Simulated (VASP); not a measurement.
## ZrTiN2: equation of state with PBE

ZrTiN2:

```
CELL_PARAMETERS angstrom
1.57391 0.90870 5.11815
-1.57391 0.90870 5.11815
0.00000 -1.81740 5.11815
ATOMIC_POSITIONS crystal
Zr 0.50000 0.50000 0.50000
Ti 0.00000 0.00000 0.00000
N 0.25633 0.25633 0.25633
N 0.74367 0.74367 0.74367
```

The cell comes from a database or a generator and needn't be the stable form of this composition.

```
Program                : VASP 6.6.1
Task                   : equation of state
Functional             : PBE
Potentials or basis    : VASP PAW PBE potentials, release 64 (Zr_sv, Ti_sv, N)
Cutoff                 : 520 eV
k mesh                 : 10 × 10 × 10
Occupations            : fermi-dirac, width 0.05 eV
Spin                   : no spin polarisation
Further INCAR settings : ALGO = Normal; EDIFF = 1e-07; NBANDS = 25
```

* Equilibrium volume: 10.88 Å³/atom
* Bulk modulus at fixed shape and positions: 258 GPa
* Pressure derivative of the bulk modulus: 4.3

Energy against volume, from the lowest point:
```tsv
volume (Å³/atom)	energy (meV/atom)
10.321	24.74
10.541	8.36
10.760	0.39
10.980	0.00
11.200	6.42
11.419	18.95
11.639	36.99
```

All runs of the series together: 37 min on 1 thread of Intel(R) Xeon(R) Platinum 8488C (Sapphire Rapids), on a shared host.

Caveat: the cell was scaled at fixed shape and fractional positions, which overstates the stiffness of a crystal with free parameters, most of all of layers and chains.
